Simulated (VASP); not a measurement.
## AlAs: from the relaxed cell to its vibrations

What lattice, stiffness and vibrations does AlAs have at one level of theory? The starting structure is a measured crystal structure from the Crystallography Open Database. All runs use LDA.

Program: VASP 6.6.1. Level of theory: Kohn-Sham DFT with plane waves and PAW; LDA. Results are calculated unless marked as measured.

## 1. Set-up

The structure is cubic, space group F-43m (No. 216). The conventional cell has a = 5.661 Å, b = 5.661 Å, c = 5.661 Å, α = 90.00°, β = 90.00°, γ = 90.00°. Nearest to As lie 4 Al at 2.45 Å. Nearest to Al lie 4 As at 2.45 Å. Farther neighbours are not listed.

As a file:

```cif
data_structure
_symmetry_space_group_name_H-M 'P 1'
_symmetry_Int_Tables_number 1
_cell_length_a 4.0028
_cell_length_b 4.0028
_cell_length_c 4.0028
_cell_angle_alpha 60.000
_cell_angle_beta 60.000
_cell_angle_gamma 60.000
_cell_volume 45.35
loop_
_atom_site_label
_atom_site_type_symbol
_atom_site_fract_x
_atom_site_fract_y
_atom_site_fract_z
_atom_site_occupancy
As1 As 0.75000 0.75000 0.75000 1
Al2 Al 0.00000 0.00000 0.00000 1
```

## 2. Relaxation

This run starts from the cell of an earlier relaxation, which isn't shown; the restart sets up the plane waves anew.

File INCAR:

```
SYSTEM = AlAs
PREC = Accurate
ENCUT = 500
EDIFF = 1E-07
NELM = 100
ISMEAR = 0
SIGMA = 0.03
LREAL = .FALSE.
ALGO = Normal
GGA = CA
NBANDS = 10
LORBIT = 11
LWAVE = .FALSE.
LCHARG = .FALSE.
KPAR = 4
IBRION = 2
NSW = 50
ISIF = 3
EDIFFG = -0.002
```

File POSCAR:

```
AlAs
1.0
    0.0000000000      2.8190866333      2.8190866333
    2.8190866333      0.0000000000      2.8190866333
    2.8190866333      2.8190866333      0.0000000000
As Al
1 1
Direct
    0.7500000000      0.7500000000      0.7500000000
    0.0000000000      0.0000000000      0.0000000000
```

File KPOINTS:

```
Automatic mesh
0
Gamma
6 6 6
0 0 0
```

Potentials, in the order of the species: As and Al (LDA family, release 64).

Started as:

```bash
mpirun -np 4 vasp_std
```

Output:

```text
[banner, memory and clock lines left out]
running    4 mpi-ranks, on    1 nodes
 distrk:  each k-point on    1 cores,    4 groups
 distr:  one band on    1 cores,    1 groups

 POSCAR found type information on POSCAR AsAl
 POSCAR found :  2 types and       2 ions
 LDA part: xc-table for (Slater(with rela. corr.)+CA(PZ))
 , standard interpolation
 POSCAR, INCAR and KPOINTS ok, starting setup
 FFT: planning ... GRIDC
 FFT: planning ... GRID_SOFT
 FFT: planning ... GRID
 WAVECAR not read
 entering main loop
       N       E                     dE             d eps       ncg     rms          rms(c)
DAV:   1     0.111396715139E+02    0.11140E+02   -0.32187E+03   328   0.592E+02
DAV:   2    -0.995984297655E+01   -0.21100E+02   -0.20529E+02   374   0.880E+01
DAV:   3    -0.108213603697E+02   -0.86152E+00   -0.86025E+00   394   0.183E+01
DAV:   4    -0.108270407756E+02   -0.56804E-02   -0.56800E-02   376   0.181E+00
DAV:   5    -0.108271187259E+02   -0.77950E-04   -0.77950E-04   402   0.196E-01    0.341E+00
DAV:   6    -0.105650860542E+02    0.26203E+00   -0.43075E-01   346   0.255E+00    0.192E+00
DAV:   7    -0.105063395385E+02    0.58747E-01   -0.19564E-01   378   0.181E+00    0.668E-01
DAV:   8    -0.105027537019E+02    0.35858E-02   -0.13739E-02   344   0.579E-01    0.918E-02
DAV:   9    -0.105027185818E+02    0.35120E-04   -0.72103E-04   358   0.148E-01    0.424E-02
DAV:  10    -0.105027310752E+02   -0.12493E-04   -0.34789E-05   366   0.326E-02    0.108E-02
DAV:  11    -0.105027322742E+02   -0.11990E-05   -0.25011E-06   388   0.916E-03    0.605E-03
DAV:  12    -0.105027319416E+02    0.33263E-06   -0.15545E-06   348   0.507E-03    0.140E-03
DAV:  13    -0.105027319426E+02   -0.99749E-09   -0.41858E-08   196   0.139E-03
   1 F= -.10502732E+02 E0= -.10502732E+02  d E =-.105027E+02
 curvature:   0.00 expect dE= 0.000E+00 dE for cont linesearch  0.000E+00
 trial: gam= 0.00000 g(F)=  0.184E-47 g(S)=  0.734E-07 ort = 0.000E+00 (trialstep = 0.100E+01)
 search vector abs. value=  0.735E-07
 reached required accuracy - stopping structural energy minimisation
```

Run time: 5.4 s. Hardware: 4 MPI ranks of AMD EPYC 7R43, shared host; peak memory 0.45 GiB.

The logs omit lines about the potential files and the build; timing stands in the text.

From OUTCAR (step 2):

```text
ion  position               nearest neighbor table
   1  0.750  0.750  0.750-   2 2.44   2 2.44   2 2.44   2 2.44
   2  0.000  0.000  0.000-   1 2.44   1 2.44   1 2.44   1 2.44

  LATTYP: Found a face centered cubic cell.
 ALAT       =     5.6381732666

 Subroutine GETGRP returns: Found 24 space group operations
 (whereof 24 operations were pure point group operations)

The static configuration has the point symmetry T_d .

 Found     16 irreducible k-points:

   k-points           NKPTS =     16   k-points in BZ     NKDIM =     16   number of bands    NBANDS=     10

   dimension x,y,z NGX =    30 NGY =   30 NGZ =   30
   dimension x,y,z NGXF=    60 NGYF=   60 NGZF=   60

   ENCUT  =  500.0 eV  36.75 Ry    6.06 a.u.   7.27  7.27  7.27*2*pi/ulx,y,z

   NELECT =       8.0000    total number of electrons

 k-points in reciprocal lattice and weights: Automatic mesh
   0.00000000  0.00000000  0.00000000       0.005
   0.16666667  0.00000000  0.00000000       0.037
   0.33333333  0.00000000  0.00000000       0.037
   0.50000000  0.00000000  0.00000000       0.019
   0.16666667  0.16666667  0.00000000       0.028
   0.33333333  0.16666667  0.00000000       0.111
   0.50000000  0.16666667  0.00000000       0.111
  -0.33333333  0.16666667  0.00000000       0.111
  -0.16666667  0.16666667  0.00000000       0.056
[...]
-0.33333333  0.33333333  0.16666667       0.111
  -0.33333333  0.50000000  0.16666667       0.056

 average (electrostatic) potential at core
       1 -52.8834       2 -74.2607

 E-fermi :   4.0466

 k-point     1 :       0.0000    0.0000    0.0000
  band No.  band energies     occupation
      1      -8.0703      2.00000
      2       3.8918      2.00000
      3       3.8918      2.00000
      4       3.8918      2.00000
      5       5.8681      0.00000
      6       8.1534      0.00000
      7       8.1534      0.00000
      8       8.1534      0.00000
      9      12.5807      0.00000
    ...

 k-point     2 :       0.1667    0.0000    0.0000
  band No.  band energies     occupation
      1      -7.7983      2.00000
      2       1.7563      2.00000
      3       3.6251      2.00000
      4       3.6251      2.00000
      5       6.6549      0.00000
      6       8.5924      0.00000
      7       8.5924      0.00000
      8       9.0422      0.00000
      9      12.1200      0.00000
    ...

 k-point     3 :       0.3333    0.0000    0.0000
  band No.  band energies     occupation
      1      -7.1086      2.00000
      2      -0.6671      2.00000
      3       3.2207      2.00000
      4       3.2207      2.00000
      5       6.1860      0.00000
      6       8.7205      0.00000
      7       8.7205      0.00000
      8      11.3032      0.00000
      9      12.9321      0.00000
    ...

  Total       -0.0010070     -0.0010070     -0.0010070      0.0000000     -0.0000000      0.0000000
  in kB       -0.0360071     -0.0360071     -0.0360071      0.0000000     -0.0000000      0.0000000
  external PRESSURE =      -0.0360071 kB  Pullay stress =       0.0000000 kB

  energy-cutoff  :      500.00
  volume of cell :       44.81
      direct lattice vectors                 reciprocal lattice vectors
     0.000000000  2.819086633  2.819086633    -0.177362410  0.177362410  0.177362410
     2.819086633  0.000000000  2.819086633     0.177362410 -0.177362410  0.177362410
     2.819086633  2.819086633  0.000000000     0.177362410  0.177362410 -0.177362410

 POSITION                                       TOTAL-FORCE (eV/Angst)
 -----------------------------------------------------------------------------------
      4.22863      4.22863      4.22863        -0.000000     -0.000000     -0.000000
      0.00000      0.00000      0.00000         0.000000      0.000000      0.000000
 -----------------------------------------------------------------------------------
    total drift:                                0.000000      0.000000      0.000000

  FREE ENERGIE OF THE ION-ELECTRON SYSTEM (eV)
  ---------------------------------------------------
  free  energy   TOTEN  =       -10.5027319426 eV

  energy  without entropy=      -10.5027319426  energy(sigma->0) =      -10.50273194

 reached required accuracy - stopping structural energy minimisation

 total charge
# of ion       s       p       d       tot
------------------------------------------
    1        1.200   1.702   0.025   2.926
    2        0.410   0.380   0.000   0.790
--------------------------------------------------
tot          1.611   2.081   0.025   3.717

[... 3 further parts left out ...]
```

The run keeps the 24 symmetry operations of its start, so it cannot find a distortion of lower symmetry.

The relaxed cell holds 22.404 Å³ an atom, with a = 5.638 Å (-0.4 % against the database cell). Pressures at 0.985 and 1.015 times this volume, from two more relaxations that aren't shown, give a bulk modulus of 76.0 GPa.

## 3. Elastic constants

File INCAR:

```
SYSTEM = AlAs
PREC = Accurate
ENCUT = 700
EDIFF = 1E-08
NELM = 100
ISMEAR = 0
SIGMA = 0.03
LREAL = .FALSE.
ALGO = Normal
GGA = CA
NBANDS = 10
LORBIT = 11
LWAVE = .FALSE.
LCHARG = .FALSE.
KPAR = 4
IBRION = 6
NFREE = 2
POTIM = 0.015
ISIF = 3
NSW = 1
```

POSCAR is that of step 2.

File KPOINTS:

```
Automatic mesh
0
Gamma
8 8 8
0 0 0
```

Started as:

```bash
mpirun -np 4 vasp_std
```

Output:

```text
[... set-up lines as in an earlier step ...]
 entering main loop
       N       E                     dE             d eps       ncg     rms          rms(c)
DAV:   1     0.171188343905E+02    0.17119E+02   -0.36443E+03   588   0.781E+02
DAV:   2    -0.957759417843E+01   -0.26696E+02   -0.25725E+02   742   0.101E+02
DAV:   3    -0.108257218646E+02   -0.12481E+01   -0.12462E+01   764   0.225E+01
DAV:   4    -0.108345864972E+02   -0.88646E-02   -0.88642E-02   676   0.212E+00
[...]
DAV:  11    -0.105143460335E+02   -0.11602E-05   -0.24357E-06   686   0.927E-03    0.605E-03
DAV:  12    -0.105143457042E+02    0.32935E-06   -0.15090E-06   640   0.501E-03    0.136E-03
DAV:  13    -0.105143457060E+02   -0.17941E-08   -0.42240E-08   670   0.138E-03
   1 F= -.10514346E+02 E0= -.10514346E+02  d E =-.173661E-15
[... from here on, the cycles between the ionic steps are left out ...]
   2 F= -.10510760E+02 E0= -.10510760E+02  d E =-.171711E-23
   3 F= -.10510848E+02 E0= -.10510848E+02  d E =-.251402E-23
   4 F= -.10510760E+02 E0= -.10510760E+02  d E =-.171895E-23
   5 F= -.10510848E+02 E0= -.10510848E+02  d E =-.883446E-18
   6 F= -.10510760E+02 E0= -.10510760E+02  d E =-.945782E-23
   7 F= -.10510848E+02 E0= -.10510848E+02  d E =-.251249E-23
   8 F= -.10511874E+02 E0= -.10511874E+02  d E =-.204204E-11
   9 F= -.10511874E+02 E0= -.10511874E+02  d E =-.205040E-11
  10 F= -.10511874E+02 E0= -.10511874E+02  d E =-.204752E-11
  11 F= -.10511874E+02 E0= -.10511874E+02  d E =-.205796E-11
  12 F= -.10511874E+02 E0= -.10511874E+02  d E =-.204915E-11
  13 F= -.10511874E+02 E0= -.10511874E+02  d E =-.204962E-11
  14 F= -.10513289E+02 E0= -.10513289E+02  d E =-.900921E-23
  15 F= -.10513289E+02 E0= -.10513289E+02  d E =-.648928E-23
  16 F= -.10513289E+02 E0= -.10513289E+02  d E =-.648493E-23
  17 F= -.10513289E+02 E0= -.10513289E+02  d E =-.858840E-23
 Finite differences progress:
  Degree of freedom:   8/  8
  Displacement:        2/  2
  Total:              16/ 16
```

Elapsed: 5.9 min, on 4 MPI ranks; peak memory 1.2 GiB; 24 min of CPU time.

From OUTCAR (step 3):

```text
  Total       -0.0048262     -0.0020266     -0.0020266      0.0000000      0.1210325      0.0000000
  in kB       -0.1725693     -0.0724650     -0.0724650      0.0000000      4.3277010      0.0000000
  external PRESSURE =      -0.1058331 kB  Pullay stress =       0.0000000 kB

 POSITION                                       TOTAL-FORCE (eV/Angst)
 -----------------------------------------------------------------------------------
      4.22863      4.22863      4.22863        -0.140812      0.000000      0.000000
     -0.01500      0.00000      0.00000         0.140812      0.000000      0.000000
 -----------------------------------------------------------------------------------
    total drift:                                0.000042      0.000000     -0.000000

  FREE ENERGIE OF THE ION-ELECTRON SYSTEM (eV)
  ---------------------------------------------------
  free  energy   TOTEN  =       -10.5132891472 eV

  energy  without entropy=      -10.5132891472  energy(sigma->0) =      -10.51328915

[... 3 further parts left out ...]
[key lines of the parts left out:]
E-fermi :   4.1236
```

The last energy, forces and stress in OUTCAR belong to the last displaced cell, not to that of POSCAR.

The elastic tensor has C11 = 112.5, C12 = 57.2, C44 = 53.7 GPa; its Hill averages are a bulk modulus of 75.6 and a shear modulus of 41.1 GPa.

## 4. Modes of the relaxed cell

File INCAR:

```
SYSTEM = AlAs
PREC = Accurate
ENCUT = 500
EDIFF = 1E-08
NELM = 100
ISMEAR = 0
SIGMA = 0.03
LREAL = .FALSE.
ALGO = Normal
GGA = CA
NBANDS = 10
LORBIT = 11
LWAVE = .FALSE.
LCHARG = .FALSE.
KPAR = 4
IBRION = 8
LEPSILON = .TRUE.
LPEAD = .TRUE.
ISIF = 2
```

POSCAR is that of step 3.

File KPOINTS:

```
Automatic mesh
0
Gamma
14 14 14
0 0 0
```

Started as:

```bash
mpirun -np 4 vasp_std
```

Output:

```text
[... set-up lines as in an earlier step ...]
 entering main loop
       N       E                     dE             d eps       ncg     rms          rms(c)
DAV:   1     0.126277387687E+02    0.12628E+02   -0.30106E+03  2088   0.583E+02
DAV:   2    -0.991414485758E+01   -0.22542E+02   -0.21589E+02  2680   0.886E+01
DAV:   3    -0.108293353638E+02   -0.91519E+00   -0.91372E+00  2634   0.187E+01
DAV:   4    -0.108354056332E+02   -0.60703E-02   -0.60698E-02  2488   0.177E+00
[...]
DAV:  11    -0.105160239029E+02   -0.12474E-05   -0.25504E-06  2484   0.948E-03    0.619E-03
DAV:  12    -0.105160235617E+02    0.34116E-06   -0.15245E-06  2274   0.503E-03    0.129E-03
DAV:  13    -0.105160235648E+02   -0.31087E-08   -0.41691E-08  2394   0.137E-03
   1 F= -.10516024E+02 E0= -.10516024E+02  d E =-.186881E-15
 Linear response reoptimize wavefunctions to high precision
DAV:   1    -0.105160235631E+02    0.17171E-08   -0.51847E-09  2276   0.332E-04
DAV:   2    -0.105160235631E+02    0.10402E-10   -0.89685E-11  1164   0.700E-05
 Linear response to external field (no local field effect), progress :
[...]
RMM:  12    -0.466140520993E-01    0.81138E-08    0.11865E-07  8420   0.106E-05    0.843E-08
 first order change of Fermi-energy  -0.21015E-01
 force on displaced ion       1 direction 1 :  -9.395  -0.000  -0.000
 Born effective charge ion    1 direction 1 :  -2.127   0.000   0.000
 Linear response progress:
  Degree of freedom:   2/  2
       N       E                     dE             d eps       ncg     rms          rms(c)
RMM:   1    -0.704412041430E-02   -0.70441E-02    0.73620E-04 20090   0.539E-01
RMM:   2    -0.592907153706E-02    0.11150E-02   -0.53646E-04 13263   0.134E-01    0.494E-02
RMM:   3    -0.586279120817E-02    0.66280E-04   -0.55206E-06 14156   0.245E-02    0.300E-02
RMM:   4    -0.583111581100E-02    0.31675E-04   -0.14881E-05 13864   0.203E-02    0.219E-03
[...]
RMM:  10    -0.582003605456E-02    0.11193E-07   -0.80611E-10 15072   0.914E-06    0.740E-07
RMM:  11    -0.582006965166E-02   -0.33597E-07   -0.36019E-08 12061   0.722E-06    0.158E-07
RMM:  12    -0.582006558042E-02    0.40712E-08   -0.48155E-08  6815   0.665E-06    0.437E-08
 first order change of Fermi-energy   0.21176E-01
 force on displaced ion       2 direction 1 :  -9.393  -0.000  -0.000
 Born effective charge ion    2 direction 1 :   2.126   0.000   0.000
 Born effective charges drift removed
 Linear response finished
```

Wall time 8.7 min (4 MPI ranks); peak memory 2.8 GiB; 35 min of CPU time.

OUTCAR, selected parts (step 4):

```text
  Total       -0.0049836     -0.0049836     -0.0049836      0.0000000      0.0000000      0.0000000
  in kB       -0.1781980     -0.1781980     -0.1781980      0.0000000      0.0000000      0.0000000
  external PRESSURE =      -0.1781980 kB  Pullay stress =       0.0000000 kB

 POSITION                                       TOTAL-FORCE (eV/Angst)
 -----------------------------------------------------------------------------------
      4.22863      4.22863      4.22863         0.000000      0.000000      0.000000
      0.00000      0.00000      0.00000        -0.000000     -0.000000     -0.000000
 -----------------------------------------------------------------------------------
    total drift:                                0.000000      0.000000      0.000000

 MACROSCOPIC STATIC DIELECTRIC TENSOR (including local field effects in DFT)
 ------------------------------------------------------
           9.452898    -0.000000    -0.000000
          -0.000000     9.452898     0.000000
          -0.000000    -0.000000     9.452898
 ------------------------------------------------------

 MACROSCOPIC STATIC DIELECTRIC TENSOR IONIC CONTRIBUTION
 ------------------------------------------------------
           1.947401     0.000000    -0.000000
           0.000000     1.947401    -0.000000
          -0.000000    -0.000000     1.947401
 ------------------------------------------------------

[... 1 part as in an earlier step ...]

[... 1 further part left out ...]
```

The zone-centre modes at 22.404 Å³ an atom are T2 358.8 cm⁻¹.

## 5. Modes at 0.97 of that volume

Shape and positions were first relaxed at this volume, in a run that isn't shown.

INCAR is that of step 4.

File POSCAR:

```
AlAs
1.0
    0.0000000000      2.7906090637      2.7906090637
    2.7906090637      0.0000000000      2.7906090637
    2.7906090637      2.7906090637      0.0000000000
As Al
1 1
Direct
    0.7500000000      0.7500000000      0.7500000000
    0.0000000000      0.0000000000      0.0000000000
```

KPOINTS is that of step 4.

Started as:

```bash
mpirun -np 4 vasp_std
```

Output:

```text
[... set-up lines as in an earlier step ...]
 entering main loop
       N       E                     dE             d eps       ncg     rms          rms(c)
DAV:   1     0.126049603089E+02    0.12605E+02   -0.30041E+03  2104   0.580E+02
DAV:   2    -0.996534243781E+01   -0.22570E+02   -0.21412E+02  2684   0.907E+01
DAV:   3    -0.108317799274E+02   -0.86644E+00   -0.86536E+00  2636   0.185E+01
DAV:   4    -0.108370134619E+02   -0.52335E-02   -0.52332E-02  2458   0.169E+00
[...]
DAV:  11    -0.105060706997E+02   -0.13011E-05   -0.25091E-06  2482   0.958E-03    0.688E-03
DAV:  12    -0.105060703333E+02    0.36636E-06   -0.15685E-06  2258   0.512E-03    0.125E-03
DAV:  13    -0.105060703370E+02   -0.36086E-08   -0.42278E-08  2426   0.139E-03
   1 F= -.10506070E+02 E0= -.10506070E+02  d E =-.180582E-15
 Linear response reoptimize wavefunctions to high precision
DAV:   1    -0.105060703357E+02    0.12299E-08   -0.39440E-09  2266   0.301E-04
DAV:   2    -0.105060703357E+02    0.75602E-11   -0.66140E-11  1168   0.603E-05
 Linear response to external field (no local field effect), progress :
[...]
force on displaced ion       1 direction 1 : -10.085  -0.000  -0.000
 Born effective charge ion    1 direction 1 :  -2.105   0.000   0.000
 Linear response progress:
  Degree of freedom:   2/  2
       N       E                     dE             d eps       ncg     rms          rms(c)
RMM:   1    -0.709223714015E-02   -0.70922E-02    0.51397E-04 20024   0.544E-01
RMM:   2    -0.597790318983E-02    0.11143E-02   -0.53512E-04 13256   0.133E-01    0.508E-02
RMM:   3    -0.591640070118E-02    0.61502E-04   -0.93458E-06 14179   0.249E-02    0.307E-02
RMM:   4    -0.589523823988E-02    0.21162E-04   -0.15841E-05 13830   0.211E-02    0.243E-03
RMM:   5    -0.588693074722E-02    0.83075E-05   -0.12835E-07 14610   0.311E-03    0.651E-04
RMM:   6    -0.588430456716E-02    0.26262E-05   -0.30763E-08 14596   0.836E-04    0.227E-04
RMM:   7    -0.588388385354E-02    0.42071E-06   -0.22439E-07 14663   0.227E-04    0.444E-05
RMM:   8    -0.588382091232E-02    0.62941E-07    0.61712E-09 14921   0.428E-05    0.173E-05
RMM:   9    -0.588381475966E-02    0.61527E-08    0.19646E-09 14959   0.173E-05    0.237E-06
 first order change of Fermi-energy  -0.23883E-01
 force on displaced ion       2 direction 1 : -10.083   0.000   0.000
 Born effective charge ion    2 direction 1 :   2.104   0.000   0.000
 Born effective charges drift removed
 Linear response finished
```

Wall time 8.7 min (4 MPI ranks); peak memory 2.7 GiB; 34 min of CPU time.

(Continued in part 2 of 2.)

[Lines on the potential files, build, host, timing and source positions are cut from VASP's logs without a mark.]

[Logs are printed without paths, hosts, clocks, repeated set-up lines and the standing remarks that a program may print on its own settings, such as how far it seeks lower states.]

[Hosts, paths, dates, database ids (printed as entryN), source tags and the programs' standing remarks are cut or masked in the printed files.]
